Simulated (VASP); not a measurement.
# LuSnPd (P-62m) in VASP: single point with LDA

Aim: the single point of LuSnPd with LDA.

Everything below comes from runs of VASP 6.6.1. Logs are shortened: lines on timing, memory, paths and dates and some standing lists are left out, and cuts for length are marked.

### Step 1. The cell of the first run

The structure is hexagonal, space group P-62m (No. 189). Conventional cell: a = 7.507 Å, b = 7.507 Å, c = 3.829 Å, α = 90.00°, β = 90.00°, γ = 120.00°. Within 4.0 Å of Lu (site symmetry m2m) lie 5 Pd at 2.98 to 3.02 Å and 6 Sn at 3.15 to 3.27 Å and 6 Lu at 3.83 to 3.96 Å. Sn (site symmetry m2m) has 4 Pd at 2.76 to 2.80 Å and 6 Lu at 3.15 to 3.27 Å and 2 Sn at 3.44 Å within 3.6 Å. Pd (site symmetry -6) has 3 Sn at 2.80 Å and 6 Lu at 2.98 Å and 2 Pd at 3.83 Å within 3.9 Å. Pd (site symmetry -62m) has 6 Sn at 2.76 Å and 3 Lu at 3.02 Å within 3.6 Å.

### Step 2. Single point, LDA

The input, INCAR:

```
ALGO = Normal
EDIFF = 1E-6
ENCUT = 520
GGA = CA
ISIF = 2
ISMEAR = 0
LASPH = T
LCHARG = F
LREAL = F
LWAVE = F
NBANDS = 84
NELM = 100
PREC = Accurate
SIGMA = 0.15
```

The input, KPOINTS:

```
k-points
0
Gamma
  4 4 6
```

The input, POSCAR:

```
LuSnPd
1.0
    7.5069700000      0.0000000000      0.0000000000
   -3.7534850000      6.5012270000      0.0000000000
    0.0000000000      0.0000000000      3.8285860000
Lu Sn Pd
3 3 3
Direct
    0.4017630000      0.4017630000      0.5000000000
    0.5982370000      0.0000000000      0.5000000000
    0.0000000000      0.5982370000      0.5000000000
    0.7353870000      0.7353870000      0.0000000000
    0.2646130000      0.0000000000      0.0000000000
    0.0000000000      0.2646130000      0.0000000000
    0.6666670000      0.3333330000      0.0000000000
    0.3333330000      0.6666670000      0.0000000000
    0.0000000000      0.0000000000      0.5000000000
```

Potentials or basis: VASP PAW PBE potentials, release 64 (Lu, Sn_d, Pd).

Started as:

```sh
> cat potpaw_PBE.64/Lu/POTCAR potpaw_PBE.64/Sn_d/POTCAR potpaw_PBE.64/Pd/POTCAR > POTCAR
> mpirun -np 1 vasp_std > vasp.out
```

OUTCAR:

```text
EDIFF = 1E-6
   ENCUT = 520
   GGA = CA
   ISIF = 2
   ISMEAR = 0
   LASPH = T
   LREAL = F
   NELM = 100
   PREC = Accurate

 ion  position               nearest neighbor table
   1  0.402  0.402  0.500-   7 2.98   7 2.98   8 2.98   8 2.98   9 3.02   4 3.15   4 3.15   6 3.27
                             6 3.27   5 3.27   5 3.27
   2  0.598  0.000  0.500-   7 2.98   7 2.98   8 2.98   8 2.98   9 3.02   5 3.15   5 3.15   6 3.27
                             6 3.27   4 3.27   4 3.27
   3  0.000  0.598  0.500-   8 2.98   8 2.98   7 2.98   7 2.98   9 3.02   6 3.15   6 3.15   4 3.27
                             4 3.27   5 3.27   5 3.27
   4  0.735  0.735  0.000-   9 2.76   9 2.76   8 2.80   7 2.80   1 3.15   1 3.15   3 3.27   3 3.27
                             2 3.27   2 3.27   5 3.44   6 3.44
   5  0.265  0.000  0.000-   9 2.76   9 2.76   8 2.80   7 2.80   2 3.15   2 3.15   1 3.27   3 3.27
                             3 3.27   1 3.27   6 3.44   4 3.44
   6  0.000  0.265  0.000-   9 2.76   9 2.76   7 2.80   8 2.80   3 3.15   3 3.15   1 3.27   1 3.27
                             2 3.27   2 3.27   5 3.44   4 3.44
   7  0.667  0.333  0.000-   6 2.80   5 2.80   4 2.80   2 2.98   2 2.98   3 2.98   3 2.98   1 2.98
                             1 2.98
   8  0.333  0.667  0.000-   5 2.80   6 2.80   4 2.80   3 2.98   3 2.98   2 2.98   2 2.98   1 2.98
                             1 2.98
   9  0.000  0.000  0.500-   5 2.76   5 2.76   6 2.76   4 2.76   4 2.76   6 2.76   2 3.02   1 3.02
                             3 3.02

  LATTYP: Found a hexagonal cell.
 ALAT       =     7.5069700000
 C/A-ratio  =     0.5100041695

  Lattice vectors:

 A1 = (   7.5069700000,   0.0000000000,   0.0000000000)
 A2 = (  -3.7534850000,   6.5012270000,   0.0000000000)
 A3 = (   0.0000000000,   0.0000000000,   3.8285860000)

Analysis of symmetry for initial positions (statically):
=====================================================================
 Subroutine PRICEL returns:
 Original cell was already a primitive cell.

 Routine SETGRP: Setting up the symmetry group for a
 hexagonal supercell.

 Subroutine GETGRP returns: Found 12 space group operations
 (whereof 12 operations were pure point group operations)
 out of a pool of 24 trial point group operations.

The static configuration has the point symmetry D_3h.

Analysis of symmetry for dynamics (positions and initial velocities):
=====================================================================
 Subroutine PRICEL returns:
 Original cell was already a primitive cell.

 Routine SETGRP: Setting up the symmetry group for a
 hexagonal supercell.

 Subroutine GETGRP returns: Found 12 space group operations
[... 118 lines left out ...]
   PSTRESS=    0.0 pullay stress
   NELECT =     147.0000    total number of electrons
   NUPDOWN=      -1.0000    fix difference up-down
   EMIN   =  10.00;   EMAX   =-10.00  energy-range for DOS
   EFERMI =   0.00;   METHOD = LEGACY
   ISMEAR =     0;   SIGMA  =   0.15  broadening in eV -4-tet -1-fermi 0-gaus
   EFERMI_NEDOS =   21; number of points for ismear=-14 and -15
   IALGO  =     38    algorithm
   IMIX   =      4    mixing-type and parameters
     AMIX     =   0.40;   BMIX     =  1.00
     AMIX_MAG =   1.60;   BMIX_MAG =  1.00
  volume/ion in A,a.u.               =      20.76       140.10
  Fermi-wavevector in a.u.,A,eV,Ry     =   1.511290  2.855924 31.075671  2.283997
  Thomas-Fermi vector in A             =   2.621367
   LORBIT       =      0    0 simple, 1 ext, 2 COOP (PROOUT), +10 PAW based schemes
   GGA     = CA    functional components
   LHFCALC =     F    Hartree Fock is set to
   AEXX    =    0.0000 exact exchange contribution
   IVDW    =     0    specifies the selected vdW correction
   LEPSILON=     F    determine dielectric tensor
   LRPA    =     F    only Hartree local field effects (RPA)
 non-spin polarized calculation
 Gauss-broadening in eV      SIGMA  =   0.15
  energy-cutoff  :      520.00
  volume of cell :      186.85
 maximum number of plane-waves:      5068
 NGX is ok and might be reduce to    56
   NGX = 27   NGY = 27   NGZ = 15

 number of electron     147.0000027 magnetization

 Free energy of the ion-electron system (eV)
  ---------------------------------------------------
  ext. energy  EPLUGINS =         0.00000000
  ---------------------------------------------------
  free energy    TOTEN  =       -57.10916156 eV

  energy without entropy =      -57.07817032  energy(sigma->0) =      -57.09366594

 E-fermi :   7.2177     XC(G=0): -12.0740

 val. band max:        7.1884350202   @ k =   0.2500   0.2500   0.3333
 cond. band min:       7.3160374663   @ k =   0.5000  -0.0000   0.0000
 fundamental gap:      0.1276024461
 Fermi energy:         7.2176663013

 k-point     1 :       0.0000    0.0000    0.0000
  band No.  band energies     occupation
      1     -48.9389      2.00000
      2     -48.9367      2.00000
      3     -48.9367      2.00000
      4     -19.8771      2.00000
      5     -19.8771      2.00000
      6     -19.8526      2.00000
[... 1381 lines left out ...]
     83      10.1575      0.00000
     84      10.4660      0.00000

------------------------ aborting loop because EDIFF is reached ----------------------------------------

  FORCE on cell =-STRESS in cart. coord.  units (eV):
  Direction    XX          YY          ZZ          XY          YZ          ZX
  --------------------------------------------------------------------------------------
  -------------------------------------------------------------------------------------
  Total       -5.6807926     -5.6807931     -7.1766275      0.0000000     -0.0000000      0.0000000
  in kB      -48.7103334    -48.7103376    -61.5364689      0.0000000     -0.0000000      0.0000000
  external PRESSURE =     -52.9857133 kB  Pullay stress =       0.0000000 kB

 VOLUME and BASIS-vectors are now :
 -----------------------------------------------------------------------------
  energy-cutoff  :      520.00
  volume of cell :      186.85
      direct lattice vectors                 reciprocal lattice vectors
     7.506970000  0.000000000  0.000000000     0.133209537  0.076908559  0.000000000
    -3.753485000  6.501227000  0.000000000     0.000000000  0.153817118  0.000000000
     0.000000000  0.000000000  3.828586000     0.000000000  0.000000000  0.261193036

 POSITION                                       TOTAL-FORCE (eV/Angst)
 -----------------------------------------------------------------------------------
      1.50801      2.61195      1.91429         0.006902      0.011955      0.000000
      4.49095      0.00000      1.91429        -0.013804     -0.000000      0.000000
     -2.24547      3.88927      1.91429         0.006902     -0.011955     -0.000000
      2.76026      4.78092      0.00000         0.003522      0.006100     -0.000000
      1.98644      0.00000      0.00000        -0.007043     -0.000000      0.000000
     -0.99322      1.72031      0.00000         0.003522     -0.006100     -0.000000
      3.75349      2.16707      0.00000         0.000000     -0.000000     -0.000000
     -0.00000      4.33415      0.00000        -0.000000     -0.000000     -0.000000
      0.00000      0.00000      1.91429         0.000000     -0.000000     -0.000000
 -----------------------------------------------------------------------------------
    total drift:                                0.000003      0.000006     -0.000001

  FREE ENERGIE OF THE ION-ELECTRON SYSTEM (eV)
  ---------------------------------------------------
  free  energy   TOTEN  =       -57.1091615568 eV

  energy  without entropy=      -57.0781703214  energy(sigma->0) =      -57.09366594
```

OSZICAR:

```text
N       E                     dE             d eps       ncg     rms          rms(c)
DAV:   1     0.193444414679E+04    0.19344E+04   -0.53592E+04  4228   0.524E+03
DAV:   2     0.398065244748E+03   -0.15364E+04   -0.14710E+04  3448   0.122E+03
DAV:   3     0.901932989698E+00   -0.39716E+03   -0.38134E+03  2696   0.328E+02
DAV:   4    -0.539687720130E+02   -0.54871E+02   -0.53258E+02  3348   0.112E+02
DAV:   5    -0.592566863938E+02   -0.52879E+01   -0.52479E+01  4528   0.283E+01    0.154E+01
DAV:   6    -0.577764296891E+02    0.14803E+01   -0.12878E+01  3860   0.217E+01    0.620E+00
DAV:   7    -0.572208997786E+02    0.55553E+00   -0.24515E+00  4336   0.232E+01    0.392E+00
DAV:   8    -0.571203852928E+02    0.10051E+00   -0.90476E-01  3384   0.433E+00    0.109E+00
DAV:   9    -0.571087688491E+02    0.11616E-01   -0.14483E-01  4328   0.218E+00    0.356E-01
DAV:  10    -0.571092326443E+02   -0.46380E-03   -0.11927E-02  3808   0.519E-01    0.262E-01
DAV:  11    -0.571091928863E+02    0.39758E-04   -0.20353E-03  3928   0.257E-01    0.156E-01
DAV:  12    -0.571091715230E+02    0.21363E-04   -0.10065E-03  4264   0.215E-01    0.303E-02
DAV:  13    -0.571091632387E+02    0.82843E-05   -0.13729E-04  3840   0.120E-01    0.159E-02
DAV:  14    -0.571091614105E+02    0.18283E-05   -0.15969E-05  3640   0.378E-02    0.442E-03
DAV:  15    -0.571091615568E+02   -0.14629E-06   -0.25640E-06  2160   0.126E-02
   1 F= -.57109162E+02 E0= -.57093666E+02  d E =-.309912E-01
```

stdout:

```text
POSCAR found type information on POSCAR LuSnPd
 POSCAR found :  3 types and       9 ions
 scaLAPACK will be used
 -----------------------------------------------------------------------------
|                                                                             |
|                                                                             |
|     You enforced a specific xc type in the INCAR file but a different       |
|     I HOPE YOU KNOW WHAT YOU ARE DOING!                                     |
|                                                                             |
 -----------------------------------------------------------------------------

 LDA part: xc-table for (Slater(with rela. corr.)+CA(PZ))
 , standard interpolation
 POSCAR, INCAR and KPOINTS ok, starting setup
 FFT: planning ... GRIDC
 FFT: planning ... GRID_SOFT
 FFT: planning ... GRID
 WAVECAR not read
 entering main loop
```

It took 7.7 min on 1 thread of Intel Xeon 8259CL, shared host; peak memory 0.37 GiB.

Results:

* Free energy: -57.1092 eV
* Pressure: -5.3 GPa
* Largest force: 0.014 eV/Å
* Band gap on the k mesh: zero (an odd number of electrons rules out a gap without spin polarisation)

Forces on the atoms (eV/Å):
```
Lu   0.007  0.012  0.000
Lu  -0.014  0.000  0.000
Lu   0.007 -0.012  0.000
Sn   0.004  0.006  0.000
Sn  -0.007  0.000  0.000
Sn   0.004 -0.006  0.000
Pd   0.000  0.000  0.000
Pd   0.000  0.000  0.000
Pd   0.000  0.000  0.000
```

Levels at points of the mesh, in eV from the Fermi level:
```tsv
k point	band 70	band 71	band 72	band 73	band 74	band 75	band 76	band 77
(0.00, 0.00, 0.00)	-2.88	0.20	0.20	0.66	0.68	1.54	1.63	1.63
(0.50, 0.00, 0.00)	-1.16	-1.15	-0.86	0.10	0.62	1.03	1.10	1.21
(0.00, 0.00, 0.50)	-1.70	-1.70	-1.35	-1.13	-1.13	0.23	1.35	1.35
(0.50, 0.00, 0.50)	-1.93	-1.62	-1.59	-0.83	-0.79	-0.53	0.49	1.37
```

Caveat: the cell stands under tension; the PAW data sets were made with another functional, which shifts forces and pressure a little; spin-orbit coupling is left out, which moves the levels of the heavy elements.
